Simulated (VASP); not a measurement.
# GdSi2Ru2 (I4/mmm) in VASP: single point with PBEsol+U

Aim: the single point of GdSi2Ru2 with PBEsol+U.

Program: VASP 6.6.1. These are calculated values, not measurements. Logs are shortened: lines on timing, memory, paths and dates and some standing lists are left out, and cuts for length are marked.

**1. The cell of the first run**

Symmetry: I4/mmm, No. 139, tetragonal system. The conventional cell has a = 4.176 Å, b = 4.176 Å, c = 9.607 Å, α = 90.00°, β = 90.00°, γ = 90.00°. Gd (site symmetry 4/mmm) has 8 Ru at 3.18 Å and 10 Si at 3.22 to 3.52 Å and 4 Gd at 4.18 Å within 4.2 Å. Si (site symmetry 4mm) has 4 Ru at 2.37 Å and 1 Si at 2.57 Å and 4 Gd at 3.22 Å within 3.3 Å. Ru (site symmetry -4m2) has 4 Si at 2.37 Å and 4 Ru at 2.95 Å and 4 Gd at 3.18 Å within 3.2 Å.

**2. Single point, PBEsol+U, collinear spin, ferromagnetic start**

INCAR

```
SYSTEM = GdSi2Ru2
  PREC = Accurate
  ENCUT = 520
  EDIFF = 1E-6
  ISMEAR = -1
  SIGMA = 0.1
  LREAL = .FALSE.
  LASPH = .TRUE.
  NELM = 150
  ALGO = Normal
  ISIF = 2
  LWAVE = .FALSE.
  LCHARG = .TRUE.
  ISPIN = 2
  MAGMOM = 7.81 0 0 -0.02 -0.02
  LORBIT = 11
  LMAXMIX = 6
  LDAU = .TRUE.
  LDAUTYPE = 2
  LDAUL = 3 -1 -1
  LDAUU = 6 0 0
  LDAUJ = 0 0 0
  LDAUPRINT = 1
  GGA = PS
  LVHAR = .TRUE.
  NBANDS = 39
  NELECT = 53.6
  KPAR = 4
```

KPOINTS

```
Automatic mesh
0
G
  14 14 14
  0 0 0
```

POSCAR

```
GdSi2Ru2
1.0
   -2.0880941803      2.0880941803      4.8035851162
    2.0880941803     -2.0880941803      4.8035851162
    2.0880941803      2.0880941803     -4.8035851162
Gd Si Ru
1 2 2
Direct
    0.0000000000      0.0000000000      0.0000000000
    0.3664998900      0.3664998900      0.0000000000
    0.6335001100      0.6335001100      0.0000000000
    0.2500000000      0.7500000000      0.5000000000
    0.7500000000      0.2500000000      0.5000000000
```

Potentials or basis: VASP PAW PBE potentials, release 64 (Gd, Si, Ru_pv).

Launch:

```bash
$ cat potpaw_PBE.64/Gd/POTCAR potpaw_PBE.64/Si/POTCAR potpaw_PBE.64/Ru_pv/POTCAR > POTCAR
$ mpirun -np 4 vasp_std > vasp.out
```

OUTCAR:

```text
SYSTEM = GdSi2Ru2
   PREC = Accurate
   ENCUT = 520
   EDIFF = 1E-6
   ISMEAR = -1
   LREAL = .FALSE.
   LASPH = .TRUE.
   NELM = 150
   ISIF = 2
   ISPIN = 2
   LORBIT = 11
   GGA = PS
   NELECT = 53.6

 ion  position               nearest neighbor table
   1  0.000  0.000  0.000-   5 3.18   4 3.18   4 3.18   5 3.18   4 3.18   5 3.18   5 3.18   4 3.18
                             3 3.22   3 3.22   2 3.22   2 3.22   3 3.22   2 3.22   3 3.22   2 3.22
   2  0.366  0.366  0.000-   4 2.37   5 2.37   4 2.37   5 2.37   3 2.57   1 3.22   1 3.22   1 3.22
                             1 3.22
   3  0.634  0.634  0.000-   4 2.37   5 2.37   4 2.37   5 2.37   2 2.57   1 3.22   1 3.22   1 3.22
                             1 3.22
   4  0.250  0.750  0.500-   2 2.37   3 2.37   2 2.37   3 2.37   5 2.95   5 2.95   5 2.95   5 2.95
                             1 3.18   1 3.18   1 3.18   1 3.18
   5  0.750  0.250  0.500-   2 2.37   3 2.37   2 2.37   3 2.37   4 2.95   4 2.95   4 2.95   4 2.95
                             1 3.18   1 3.18   1 3.18   1 3.18

  LATTYP: Found a body centered tetragonal cell.
 ALAT       =     4.1761883606
 C/A-ratio  =     2.3004638208

  Lattice vectors:

 A1 = (  -2.0880941803,   2.0880941803,   4.8035851162)
 A2 = (   2.0880941803,  -2.0880941803,   4.8035851162)
 A3 = (   2.0880941803,   2.0880941803,  -4.8035851162)

Analysis of symmetry for initial positions (statically):
=====================================================================
 Subroutine PRICEL returns:
 Original cell was already a primitive cell.

 Routine SETGRP: Setting up the symmetry group for a
 body centered tetragonal supercell.

 Subroutine GETGRP returns: Found 16 space group operations
 (whereof 16 operations were pure point group operations)
 out of a pool of 16 trial point group operations.

The static configuration has the point symmetry D_4h.

Analysis of symmetry for dynamics (positions and initial velocities):
=====================================================================
 Subroutine PRICEL returns:
 Original cell was already a primitive cell.

 Routine SETGRP: Setting up the symmetry group for a
 body centered tetragonal supercell.

 Subroutine GETGRP returns: Found 16 space group operations
 (whereof 16 operations were pure point group operations)
 out of a pool of 16 trial point group operations.

The dynamic configuration has the point symmetry D_4h.

Analysis of structural, dynamic, and magnetic symmetry:
=====================================================================
 Subroutine PRICEL returns:
 Original cell was already a primitive cell.

 Routine SETGRP: Setting up the symmetry group for a
 body centered tetragonal supercell.

 Subroutine GETGRP returns: Found 16 space group operations
 (whereof 16 operations were pure point group operations)
 out of a pool of 16 trial point group operations.

The overall configuration has the point symmetry D_4h.

 Subroutine INISYM returns: Found 16 space group operations
 (whereof 16 operations are pure point group operations),
 and found     1 'primitive' translations

----------------------------------------------------------------------------------------

                                     Primitive cell

  volume of cell :      83.7772

  direct lattice vectors                    reciprocal lattice vectors
    -2.088094180  2.088094180  4.803585116     0.000000000  0.239452801  0.104088923
     2.088094180 -2.088094180  4.803585116     0.239452801  0.000000000  0.104088923
     2.088094180  2.088094180 -4.803585116     0.239452801  0.239452801  0.000000000

[... 105 lines left out ...]
   EFERMI_NEDOS =   21; number of points for ismear=-14 and -15
   IALGO  =     38    algorithm
   IMIX   =      4    mixing-type and parameters
     AMIX     =   0.40;   BMIX     =  1.00
     AMIX_MAG =   1.60;   BMIX_MAG =  1.00
  volume/ion in A,a.u.               =      16.76       113.07
  Fermi-wavevector in a.u.,A,eV,Ry     =   1.410656  2.665754 27.074930  1.989951
  Thomas-Fermi vector in A             =   2.532588
   LORBIT       =     11    0 simple, 1 ext, 2 COOP (PROOUT), +10 PAW based schemes
 LDA+U is selected, type is set to LDAUTYPE =  2
   angular momentum for each species LDAUL =     3   -1   -1
   U (eV)           for each species LDAUU =   6.0  0.0  0.0
   J (eV)           for each species LDAUJ =   0.0  0.0  0.0
   GGA     = PS    functional components
   LHFCALC =     F    Hartree Fock is set to
   AEXX    =    0.0000 exact exchange contribution
   IVDW    =     0    specifies the selected vdW correction
   LEPSILON=     F    determine dielectric tensor
   LRPA    =     F    only Hartree local field effects (RPA)
 spin polarized calculation
  energy-cutoff  :      520.00
  volume of cell :       83.78
 maximum number of plane-waves:      2277
 NGX is ok and might be reduce to    42
   NGX = 21   NGY = 21   NGZ = 21

atom =   1  type =  1  l = 3

 onsite density matrix

spin component  1

  0.9904 -0.0000  0.0006  0.0000 -0.0000 -0.0000  0.0000
 -0.0000  0.9914 -0.0000  0.0000  0.0000 -0.0000 -0.0000
  0.0006 -0.0000  0.9907  0.0000 -0.0000 -0.0000  0.0000
  0.0000  0.0000  0.0000  0.9914  0.0000 -0.0000 -0.0000
 -0.0000  0.0000 -0.0000  0.0000  0.9907 -0.0000 -0.0006
 -0.0000 -0.0000 -0.0000 -0.0000 -0.0000  0.9899  0.0000
  0.0000 -0.0000  0.0000 -0.0000 -0.0006  0.0000  0.9904

spin component  2

  0.0024 -0.0000  0.0001  0.0000 -0.0000 -0.0000 -0.0000
 -0.0000  0.0037  0.0000 -0.0000  0.0000  0.0000  0.0000
  0.0001  0.0000  0.0040  0.0000  0.0000  0.0000  0.0000
  0.0000 -0.0000  0.0000  0.0037  0.0000  0.0000 -0.0000
 -0.0000  0.0000  0.0000  0.0000  0.0040 -0.0000 -0.0001
 -0.0000  0.0000  0.0000  0.0000 -0.0000  0.0037 -0.0000
 -0.0000  0.0000  0.0000 -0.0000 -0.0001 -0.0000  0.0024

 occupancies and eigenvectors

  o =  0.0023  v =  0.0000  0.0000  0.0000  0.0000  0.0000  0.0000  0.0000 -0.9969  0.0000  0.0786  0.0000 -0.0000 -0.0000 -0.0000      0.0000  0.0000  0.0000  0.0000  0.0000  0.0000  0.0000  0.0000  0.0000  0.0000  0.0000  0.0000  0.0000  0.0000
  o =  0.0023  v =  0.0000  0.0000  0.0000  0.0000  0.0000  0.0000  0.0000  0.0000 -0.0000 -0.0000 -0.0000 -0.0786 -0.0000 -0.9969      0.0000  0.0000  0.0000  0.0000  0.0000  0.0000  0.0000  0.0000  0.0000  0.0000  0.0000  0.0000  0.0000  0.0000
  o =  0.0037  v =  0.0000  0.0000  0.0000  0.0000  0.0000  0.0000  0.0000  0.0000 -1.0000  0.0000 -0.0000  0.0000  0.0000  0.0000      0.0000  0.0000  0.0000  0.0000  0.0000  0.0000  0.0000  0.0000  0.0000  0.0000  0.0000  0.0000  0.0000  0.0000
  o =  0.0037  v =  0.0000  0.0000  0.0000  0.0000  0.0000  0.0000  0.0000  0.0000 -0.0000 -0.0000  0.0000  0.0000 -1.0000  0.0000      0.0000  0.0000  0.0000  0.0000  0.0000  0.0000  0.0000  0.0000  0.0000  0.0000  0.0000  0.0000  0.0000  0.0000
  o =  0.0037  v =  0.0000  0.0000  0.0000  0.0000  0.0000  0.0000  0.0000  0.0000  0.0000  0.0000 -1.0000 -0.0000 -0.0000  0.0000      0.0000  0.0000  0.0000  0.0000  0.0000  0.0000  0.0000  0.0000  0.0000  0.0000  0.0000  0.0000  0.0000  0.0000
  o =  0.0040  v =  0.0000  0.0000  0.0000  0.0000  0.0000  0.0000  0.0000  0.0786  0.0000  0.9969  0.0000 -0.0000 -0.0000 -0.0000      0.0000  0.0000  0.0000  0.0000  0.0000  0.0000  0.0000  0.0000  0.0000  0.0000  0.0000  0.0000  0.0000  0.0000
  o =  0.0040  v =  0.0000  0.0000  0.0000  0.0000  0.0000  0.0000  0.0000  0.0000 -0.0000 -0.0000  0.0000 -0.9969 -0.0000  0.0786      0.0000  0.0000  0.0000  0.0000  0.0000  0.0000  0.0000  0.0000  0.0000  0.0000  0.0000  0.0000  0.0000  0.0000
  o =  0.9899  v =  0.0000 -0.0000  0.0000  0.0000 -0.0000  1.0000 -0.0000  0.0000  0.0000  0.0000  0.0000  0.0000  0.0000  0.0000      0.0000  0.0000  0.0000  0.0000  0.0000  0.0000  0.0000  0.0000  0.0000  0.0000  0.0000  0.0000  0.0000  0.0000
  o =  0.9899  v =  0.0000 -0.0000 -0.0000  0.0000 -0.6146 -0.0000 -0.7888  0.0000  0.0000  0.0000  0.0000  0.0000  0.0000  0.0000      0.0000  0.0000  0.0000  0.0000  0.0000  0.0000  0.0000  0.0000  0.0000  0.0000  0.0000  0.0000  0.0000  0.0000
  o =  0.9899  v = -0.7888  0.0000  0.6146  0.0000 -0.0000 -0.0000  0.0000  0.0000  0.0000  0.0000  0.0000  0.0000  0.0000  0.0000      0.0000  0.0000  0.0000  0.0000  0.0000  0.0000  0.0000  0.0000  0.0000  0.0000  0.0000  0.0000  0.0000  0.0000
  o =  0.9911  v =  0.0000 -0.0000  0.0000  0.0000  0.7888 -0.0000 -0.6146  0.0000  0.0000  0.0000  0.0000  0.0000  0.0000  0.0000      0.0000  0.0000  0.0000  0.0000  0.0000  0.0000  0.0000  0.0000  0.0000  0.0000  0.0000  0.0000  0.0000  0.0000
  o =  0.9911  v =  0.6146  0.0000  0.7888  0.0000 -0.0000 -0.0000  0.0000  0.0000  0.0000  0.0000  0.0000  0.0000  0.0000  0.0000      0.0000  0.0000  0.0000  0.0000  0.0000  0.0000  0.0000  0.0000  0.0000  0.0000  0.0000  0.0000  0.0000  0.0000
  o =  0.9914  v =  0.0000 -1.0000  0.0000  0.0000 -0.0000 -0.0000  0.0000  0.0000  0.0000  0.0000  0.0000  0.0000  0.0000  0.0000      0.0000  0.0000  0.0000  0.0000  0.0000  0.0000  0.0000  0.0000  0.0000  0.0000  0.0000  0.0000  0.0000  0.0000
  o =  0.9914  v =  0.0000 -0.0000  0.0000 -1.0000  0.0000  0.0000 -0.0000  0.0000  0.0000  0.0000  0.0000  0.0000  0.0000  0.0000      0.0000  0.0000  0.0000  0.0000  0.0000  0.0000  0.0000  0.0000  0.0000  0.0000  0.0000  0.0000  0.0000  0.0000

 number of electron      53.6000008 magnetization       7.2083360

 Free energy of the ion-electron system (eV)
  ---------------------------------------------------
  ext. energy  EPLUGINS =         0.00000000
  ---------------------------------------------------
  free energy    TOTEN  =       -51.36601334 eV

  energy without entropy =      -51.27641332  energy(sigma->0) =      -51.32121333

 E-fermi :   8.0651     XC(G=0): -12.0046

 val. band max:        8.0619999007   @ k =   0.3571   0.2857   0.1429
 cond. band min:       8.0652032198   @ k =  -0.2143  -0.2857   0.2143
 fundamental gap:      0.0032033191
 Fermi energy:         8.0651473052

 spin component 1

 k-point     1 :       0.0000    0.0000    0.0000
  band No.  band energies     occupation
      1     -36.7304      1.00000
      2     -34.0867      1.00000
      3     -34.0867      1.00000
      4     -33.8776      1.00000
      5     -33.8776      1.00000
      6     -33.8583      1.00000
[... 1961 lines left out ...]
     37      13.6018      0.00000
     38      14.2201      0.00000

 [... further k-points ...]

 [bands above 38 left out]

------------------------ aborting loop because EDIFF is reached ----------------------------------------

  FORCE on cell =-STRESS in cart. coord.  units (eV):
  Direction    XX          YY          ZZ          XY          YZ          ZX
  --------------------------------------------------------------------------------------
  -------------------------------------------------------------------------------------
  Total       -5.7750655     -5.7750655     -5.5890717      0.0000000      0.0000000     -0.0000000
  in kB     -110.4439297   -110.4439297   -106.8869322      0.0000000      0.0000000     -0.0000000
  external PRESSURE =    -109.2582639 kB  Pullay stress =       0.0000000 kB

 VOLUME and BASIS-vectors are now :
 -----------------------------------------------------------------------------
  energy-cutoff  :      520.00
  volume of cell :       83.78
      direct lattice vectors                 reciprocal lattice vectors
    -2.088094180  2.088094180  4.803585116     0.000000000  0.239452801  0.104088923
     2.088094180 -2.088094180  4.803585116     0.239452801  0.000000000  0.104088923
     2.088094180  2.088094180 -4.803585116     0.239452801  0.239452801  0.000000000

 POSITION                                       TOTAL-FORCE (eV/Angst)
 -----------------------------------------------------------------------------------
      0.00000      0.00000      0.00000         0.000000      0.000000     -0.000000
      0.00000      0.00000      3.52103        -0.000000     -0.000000     -0.056037
      0.00000      0.00000      6.08614         0.000000      0.000000      0.056037
      2.08809      0.00000      2.40179         0.000000      0.000000      0.000000
      0.00000      2.08809      2.40179         0.000000      0.000000      0.000000
 -----------------------------------------------------------------------------------
    total drift:                               -0.000000     -0.000000      0.000000

  FREE ENERGIE OF THE ION-ELECTRON SYSTEM (eV)
  ---------------------------------------------------
  free  energy   TOTEN  =       -51.3660133404 eV

  energy  without entropy=      -51.2764133198  energy(sigma->0) =      -51.32121333

 total charge

# of ion       s       p       d       f       tot
--------------------------------------------------
    1        2.031   5.603   0.490   6.953  15.077
    2        0.756   0.906   0.000   0.000   1.662
    3        0.756   0.906   0.000   0.000   1.662
    4        0.354   6.271   6.166   0.000  12.791
    5        0.354   6.271   6.166   0.000  12.791
--------------------------------------------------
tot          4.252  19.956  12.822   6.953  43.983

 magnetization (x)

# of ion       s       p       d       f       tot
--------------------------------------------------
    1       -0.003  -0.073   0.087   6.906   6.917
    2       -0.002  -0.003   0.000   0.000  -0.005
    3       -0.002  -0.003   0.000   0.000  -0.005
    4       -0.002   0.005  -0.020   0.000  -0.017
    5       -0.002   0.005  -0.020   0.000  -0.017
--------------------------------------------------
tot         -0.012  -0.069   0.047   6.906   6.873
```

Wall time 11 min (4 MPI ranks of Intel Xeon 6975P-C (Granite Rapids), shared host); peak memory 1.3 GiB.

What came out:

```yaml
Free_energy: -51.3660 eV
Largest_force: 0.056 eV/Å
Net_moment: 7.21 μB per cell
Site_moments: Gd +6.92; Si -0.01; Ru -0.02 μB
Valence_electrons_inside_the_program's_atomic_spheres: Gd 15.08; Si 1.66; Ru 12.79
```

Forces in eV/Å, atoms in the order of the input:
```
Gd   0.000  0.000  0.000
Si   0.000  0.000 -0.056
Si   0.000  0.000  0.056
Ru   0.000  0.000  0.000
Ru   0.000  0.000  0.000
```

Levels at points of the mesh, in eV from the Fermi level:
Spin up:
| k point | band 26 | band 27 | band 28 | band 29 | band 30 | band 31 | band 32 | band 33 | band 34 | band 35 |
| --- | --- | --- | --- | --- | --- | --- | --- | --- | --- | --- |
| (0.00, 0.00, 0.00) | -1.54 | -0.65 | -0.39 | -0.39 | -0.33 | -0.27 | 0.04 | 1.50 | 3.04 | 3.54 |
| (0.50, 0.00, 0.00) | -2.23 | -1.77 | -1.76 | -1.58 | -0.59 | -0.25 | 0.93 | 2.92 | 3.38 | 3.54 |
| (0.50, 0.50, 0.00) | -2.06 | -1.88 | -1.84 | -0.60 | -0.52 | -0.51 | -0.46 | 1.88 | 2.04 | 3.83 |
| (0.50, 0.50, 0.50) | -2.01 | -2.01 | -0.02 | 0.62 | 0.62 | 1.37 | 1.50 | 2.50 | 2.51 | 3.75 |
Spin down:
| k point | band 21 | band 22 | band 23 | band 24 | band 25 | band 26 |
| --- | --- | --- | --- | --- | --- | --- |
| (0.00, 0.00, 0.00) | -0.26 | -0.15 | -0.15 | -0.07 | 0.38 | 1.48 |
| (0.50, 0.00, 0.00) | -1.73 | -1.57 | -0.67 | -0.03 | 1.24 | 2.93 |
| (0.50, 0.50, 0.00) | -1.70 | -0.58 | -0.49 | -0.29 | -0.18 | 1.88 |
| (0.50, 0.50, 0.50) | -0.02 | 0.65 | 0.65 | 1.48 | 1.71 | 2.82 |

Eigenvalues of the final occupation matrices:
| site | spin | trace | eigenvalues |
| --- | --- | --- | --- |
| site 1 f | 1 | 6.93 | 0.99 0.99 0.99 0.99 0.99 0.99 0.99 |
| site 1 f | 2 | 0.02 | 0.00 0.00 0.00 0.00 0.00 0.00 0.00 |

Caveat: the cell carries a net charge on a neutralising background, which shifts energy and pressure; the cell is charged against a uniform background, so pressure and absolute levels hang on convention; the PAW data sets were made with another functional, which shifts forces and pressure a little; spin-orbit coupling is left out, which moves the levels of the heavy elements. The state reached can hang on the start; a lower one may exist.
